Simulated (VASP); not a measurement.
# SnH4N2F2 (P1) in VASP: a series of runs, part 2 of 2

VASP 6.6.1.

## 4. Single point, PBEsol

The input, INCAR:

```
PREC = Accurate
ENCUT = 520
EDIFF = 1E-6
ISMEAR = -1
SIGMA = 0.24
LREAL = Auto
LASPH = True
NELM = 80
ALGO = Normal
ISIF = 2
LWAVE = False
LCHARG = True
GGA = PS
LELF = True
LVHAR = True
NBANDS = 108
```

The input, KPOINTS:

```
Automatic mesh
0
Gamma
  3 3 2
```

The input, POSCAR:

```
SnH4N2F2
1.0
   -1.3922340000      3.3131470000      4.9487200000
   -1.3922340000     -3.3131470000      4.9487200000
   12.2973540000      0.0000000000     -4.9487200000
Sn H N F
4 16 8 8
Direct
   -0.0108841076     -0.0053304754     -0.0091218399
    0.5052191793      0.5185599698      0.0013531480
    0.5497990962     -0.0507175727      0.4963131309
   -0.0034965203      0.4944892316      0.5116041017
    0.4553442188      0.5254890086      0.5651499800
    0.5038289923      0.4986979191      0.3950566969
    0.5653685757      0.4679083665      0.6989278580
    0.4916963632      0.5190117826      0.2631006837
    0.0596760040     -0.1174667548      0.5599043300
    1.1611382627      0.9552011280      0.4807245246
    1.0291214124      0.9755167882      0.7482931255
    0.0597466774     -0.0581170938      0.3283201217
    0.0121585618      0.5623907127      0.1692727586
    1.0048035865      0.5942573596      0.9415575918
    0.8290499071      0.4567754502      0.2069201050
   -0.1185327262      0.5703591340      0.7919547642
    0.5672134651     -0.0317336991      0.1247270865
    0.5677319610      1.0294380067      0.9682598657
    0.3504320506      0.9887979305      0.1828703568
    0.5010472656     -0.0158932746      0.8103896075
    0.3965507568      0.4708607709      0.6132245864
    0.5985366503      0.5392878455      0.3602496886
    0.9547056011      0.8741175680      0.6049309304
    0.1499347456      0.0342743176      0.4209167371
    0.8807054661      0.4583879535      0.1398944349
    0.0322978611      0.5926714274      0.8716593417
    0.3647136566      0.9455209676      0.0988304632
    0.5594920331      0.0930774732      0.9070999708
    0.5842482223      0.5359557680      0.8852543468
    0.3507913081      0.4127565635      0.0789061864
    0.0279097739      0.0666041029      0.8364633101
    0.9378609434      0.9208378532      0.1297062490
    0.0350909492      0.5668512363      0.3917464177
    0.8548111332      0.5013707335      0.6103526421
    0.6550916431      0.0559030167      0.3930740661
    0.4209831138      0.8737852382      0.5896163127
```

The run is started by

```console
$ cat potpaw_PBE.64/Sn_d/POTCAR potpaw_PBE.64/H/POTCAR potpaw_PBE.64/N/POTCAR potpaw_PBE.64/F/POTCAR > POTCAR
$ mpirun -np 1 vasp_std > vasp.out
```

Wall time 12 min (1 thread of AMD EPYC 9R45 (Zen 5), shared host); peak memory 0.63 GiB.

It converged, with:

```
Free energy            : -180.8857 eV
Pressure               : -1.0 GPa
Largest force          : 5.055 eV/Å
Band gap on the k mesh : 0.66 eV (least direct gap 0.72 eV)
```

Forces on the atoms (eV/Å):
```
Sn  -0.696 -2.818 -0.271
Sn   1.121 -0.239 -2.762
Sn  -1.463 -0.542  2.978
Sn  -2.636  4.043 -0.946
H    1.599 -0.009 -1.421
H   -1.436  0.329 -0.170
H   -1.007 -1.479 -1.199
H    1.157  0.677  0.069
H    1.779 -1.418 -1.070
H   -1.824 -1.004  0.238
H   -2.788  0.233 -0.316
H   -1.311 -0.200 -0.858
H    0.435 -0.226 -0.010
H    0.060  0.696 -1.993
H   -0.759  0.899  1.993
H   -2.431 -0.583 -1.332
H    0.029 -2.402 -1.745
H   -0.857 -0.590 -0.761
H    0.209  0.738  0.541
H    0.148 -0.181 -0.486
N   -0.500  3.142  2.025
N    1.641 -1.292 -0.905
N    0.319 -1.795  2.175
N    2.222 -1.409  0.697
N   -0.651  0.090 -2.479
N    3.597  0.936  3.426
N    1.121  3.761  2.545
N    0.578  0.826  1.800
F   -0.992 -0.081  0.967
F   -0.077 -0.227  0.969
F    2.569 -0.399 -0.284
F   -1.449 -0.247  0.528
F   -0.977  0.868  0.677
F    1.718 -0.109 -1.818
F    0.485 -0.515 -1.270
F    1.068  0.526  0.467
```

Stress tensor (GPa, compression positive):
```
-3.69  1.38  1.73
 1.38  0.49 -1.27
 1.73 -1.27  0.16
```

Levels at points of the mesh, in eV from the valence-band top:
```
           k point  band 82  band 83  band 84  band 85  band 86  band 87
(0.00, 0.00, 0.00)    -1.21    -0.93    -0.07     0.66     1.93     2.63
(0.00, 0.00, 0.50)    -1.24    -0.94    -0.07     0.83     1.92     2.44
```

Caveat: semilocal functionals underestimate gaps, and a narrow one can read as zero; the PAW data sets were made with another functional, which shifts forces and pressure a little; spin-orbit coupling is left out, which moves the levels of the heavy elements. A k mesh can miss the band edges.

## 5. Single point, PBEsol

The input, INCAR:

```
ALGO     = Normal         # electronic algorithm
EDIFF    = 1E-7           # SCF threshold, eV
ENCUT    = 520            # plane-wave cutoff, eV
GGA      = PS             # functional
ISIF     = 2              # what is computed and relaxed
ISMEAR   = -1             # smearing method
LASPH    = T              # aspherical terms in the spheres
LCHARG   = F              # write CHGCAR
LREAL    = Auto         
LWAVE    = F              # write WAVECAR
NBANDS   = 108            # bands
NELM     = 100            # most SCF steps
PREC     = Accurate       # precision mode
SIGMA    = 0.24           # smearing width, eV
```

The input, KPOINTS:

```
k-points
0
Gamma
  3 3 2
```

The input, POSCAR:

```
SnH4N2F2
1.0
   -1.3922340000      3.3131470000      4.9487200000
   -1.3922340000     -3.3131470000      4.9487200000
   12.2973540000      0.0000000000     -4.9487200000
Sn H N F
4 16 8 8
Direct
   -0.0440324738      0.0102059889     -0.0053746832
    0.5105841720      0.5268828753      0.0065540032
    0.5594364564     -0.0716855554      0.4928835413
    0.0416956506      0.3888580313      0.4982479544
    0.4346644782      0.4891444031      0.5530261334
    0.3510499994      0.5197113959      0.2643823720
    0.5560276732      0.4792124881      0.7178045416
    0.6213802576      0.5172798359      0.2927443820
    0.0680693352     -0.0990527394      0.5905712604
    1.0605269622      0.9027917334      0.3786260883
    1.0628803249      0.9446543603      0.7140689001
    0.1071719875      0.0610225109      0.3224161961
    0.0676569383      0.4953771693      0.1889979932
    0.9722978790      0.4751270623      0.9254717898
    0.9430121003      0.3721047424      0.2137411335
    0.0143266313      0.4832765451      0.8128968281
    0.6019253987      0.0328893734      0.1342004719
    0.3561865311      1.0457424126      0.8854923702
    0.3890599595      1.0554958284      0.2094889423
    0.5175225382      0.0747410981      0.8247277887
    0.4498385208      0.4222212735      0.6197521268
    0.5402973338      0.5773316097      0.3543608661
    0.9560273846      0.8725719870      0.6068491008
    0.1575759237      0.0363014979      0.4055281110
    0.9320823365      0.3746666830      0.1328090917
    0.0631313813      0.5823054475      0.9129605522
    0.4193461109      0.9994290351      0.1186813844
    0.5494653617      0.0483406002      0.9033395140
    0.6280781143      0.5099426980      0.8848644406
    0.3762901850      0.4132640953      0.1049530097
   -0.0061926295      0.1164702043      0.8825176692
    0.9437112018      0.9415078586      0.1267643489
    0.0092869521      0.5989378188      0.4089409157
    0.8835472712      0.4472551296      0.6122933722
    0.6480272170      0.0201649459      0.3950508254
    0.5354887134      0.8031798240      0.5930413854
```

Potentials or basis: VASP PAW PBE potentials, release 64 (Sn_d, H, N, F).

The run is started by

```console
$ cat potpaw_PBE.64/Sn_d/POTCAR potpaw_PBE.64/H/POTCAR potpaw_PBE.64/N/POTCAR potpaw_PBE.64/F/POTCAR > POTCAR
$ mpirun -np 1 vasp_std > vasp.out
```

OUTCAR:

```text
EDIFF = 1E-7
   ENCUT = 520
   GGA = PS
   ISIF = 2
   ISMEAR = -1
   LASPH = T
   LREAL = Auto
   NELM = 100
   PREC = Accurate

 ion  position               nearest neighbor table
   1  0.956  0.010  0.995-  31 2.04  25 2.04  32 2.04  28 2.10  26 2.20  27 2.43   2 3.20   2 3.45

   2  0.511  0.527  0.007-  29 2.02  26 2.31  30 2.32  25 2.35  27 2.45  28 2.48   1 3.20   1 3.45

   3  0.559  0.928  0.493-  36 1.92  22 1.98  35 2.00  24 2.08  23 2.09  21 2.58   4 3.26   4 3.40

   4  0.042  0.389  0.498-  24 1.89  34 2.00  33 2.05  21 2.20  12 2.26  23 2.49   3 3.26   3 3.40

   5  0.435  0.489  0.553-  21 1.10
   6  0.351  0.520  0.264-  22 1.17
   7  0.556  0.479  0.718-  21 1.04
   8  0.621  0.517  0.293-  22 1.00
   9  0.068  0.901  0.591-  23 0.91
  10  0.061  0.903  0.379-  24 1.02
  11  0.063  0.945  0.714-  23 1.13
  12  0.107  0.061  0.322-  24 1.06   4 2.26
  13  0.068  0.495  0.189-  25 1.05
  14  0.972  0.475  0.925-  26 1.13
  15  0.943  0.372  0.214-  25 1.05
  16  0.014  0.483  0.813-  26 1.06
  17  0.602  0.033  0.134-  27 1.11
  18  0.356  0.046  0.885-  28 1.09
[... 266 lines left out ...]

 k-point     1 :       0.0000    0.0000    0.0000
  band No.  band energies     occupation
      1     -21.5814      2.00000
      2     -21.3730      2.00000
      3     -21.1594      2.00000
      4     -20.9141      2.00000
      5     -20.6986      2.00000
      6     -20.5929      2.00000
[... 979 lines left out ...]
     95       7.9237      0.00000
     96       8.1365      0.00000
 [bands above 96 left out]

------------------------ aborting loop because EDIFF is reached ----------------------------------------

  FORCE on cell =-STRESS in cart. coord.  units (eV):
  Direction    XX          YY          ZZ          XY          YZ          ZX
  --------------------------------------------------------------------------------------
  -------------------------------------------------------------------------------------
  Total       -9.5657914      3.4900931    -10.6746355     -5.5271477     -3.6796881     -5.1570006
  in kB      -42.8585482     15.6370044    -47.8266106    -24.7638189    -16.4864654    -23.1054127
  external PRESSURE =     -25.0160515 kB  Pullay stress =       0.0000000 kB

 VOLUME and BASIS-vectors are now :
 -----------------------------------------------------------------------------
  energy-cutoff  :      520.00
  volume of cell :      357.60
      direct lattice vectors                 reciprocal lattice vectors
    -1.392234000  3.313147000  4.948720000     0.045850023  0.150913920  0.113935313
    -1.392234000 -3.313147000  4.948720000     0.045850023 -0.150913920  0.113935313
    12.297354000  0.000000000 -4.948720000     0.091700045  0.000000000  0.025798170

 POSITION                                       TOTAL-FORCE (eV/Angst)
 -----------------------------------------------------------------------------------
     10.88612      3.13345     -0.14080        -0.140325      2.694154     -0.325742
     -1.36380     -0.05400      5.10170         2.676350     -1.334473     -1.816774
      3.98987     -1.22215      4.92332         1.230222      0.248746      3.206403
      5.52770     -1.15020     -0.33500         4.961728     -5.945155      2.553611
      5.51460     -0.18050      1.83490         2.870975      1.046599      0.492889
      2.03890     -0.55880      3.00080         2.728328      1.230976      2.006868
[... 28 lines left out ...]
      3.92780      2.08020      1.35170        -0.536915     -0.698120      0.453061
      5.42910     -0.88690      3.68990         1.101614     -1.417294     -0.899647
 -----------------------------------------------------------------------------------
    total drift:                                0.003873      0.005287     -0.005403

  FREE ENERGIE OF THE ION-ELECTRON SYSTEM (eV)
  ---------------------------------------------------
  free  energy   TOTEN  =      -179.5674620838 eV

  energy  without entropy=     -179.4450549585  energy(sigma->0) =     -179.50625852
```

It took 13 min on 1 thread of AMD EPYC 9R45 (Zen 5), shared host; peak memory 0.63 GiB.

Results:

```
Free energy            : -179.5675 eV
Pressure               : -2.5 GPa
Largest force          : 8.154 eV/Å
Band gap on the k mesh : 0.92 eV (least direct gap 0.93 eV)
```

Forces on the atoms (eV/Å):
```
Sn  -0.140  2.694 -0.326
Sn   2.676 -1.334 -1.817
Sn   1.230  0.249  3.206
Sn   4.962 -5.945  2.554
H    2.871  1.047  0.493
H    2.728  1.231  2.007
H   -0.906 -0.623  0.164
H   -0.655  0.291  1.311
H   -3.745  1.711  5.442
H    0.202 -0.071 -0.937
H   -2.395 -0.925 -2.096
H   -0.166  1.017 -0.597
H   -1.667 -0.040 -0.050
H   -0.352 -0.071  2.538
H   -0.624 -0.413 -0.862
H    0.572 -0.702  0.727
H    0.340 -1.528 -1.966
H    0.873  1.378  1.193
H   -2.729  1.829  1.475
H   -0.259  0.501 -0.567
N   -3.425  0.191 -2.175
N   -2.315  0.574 -3.643
N    6.044 -0.478 -4.101
N   -3.267  0.731 -1.153
N    1.492 -1.882  1.013
N   -0.879  0.709 -0.778
N    1.299  1.508 -1.798
N   -1.514 -2.721  1.173
F    0.484 -0.596 -0.603
F   -0.691 -0.045  1.549
F    0.282  0.509 -0.646
F    0.663  0.130 -0.235
F   -1.224  1.639 -0.275
F   -0.332  1.553  0.227
F   -0.537 -0.698  0.453
F    1.102 -1.417 -0.900
```

Stress tensor (GPa, compression positive):
```
-4.29 -2.48 -2.31
-2.48  1.56 -1.65
-2.31 -1.65 -4.78
```

Levels at points of the mesh, in eV from the valence-band top:
| k point | band 80 | band 81 | band 82 | band 83 | band 84 | band 85 | band 86 | band 87 | band 88 | band 89 |
| --- | --- | --- | --- | --- | --- | --- | --- | --- | --- | --- |
| (0.00, 0.00, 0.00) | -1.32 | -1.19 | -0.60 | -0.54 | -0.01 | 0.92 | 1.98 | 2.65 | 4.01 | 4.06 |
| (0.00, 0.00, 0.50) | -1.32 | -1.17 | -0.59 | -0.55 | -0.02 | 1.08 | 1.96 | 2.48 | 3.81 | 4.37 |

Caveat: the stress differs along the axes, from -5 to 2 GPa; the PAW data sets were made with another functional, which shifts forces and pressure a little; spin-orbit coupling is left out, which moves the levels of the heavy elements.
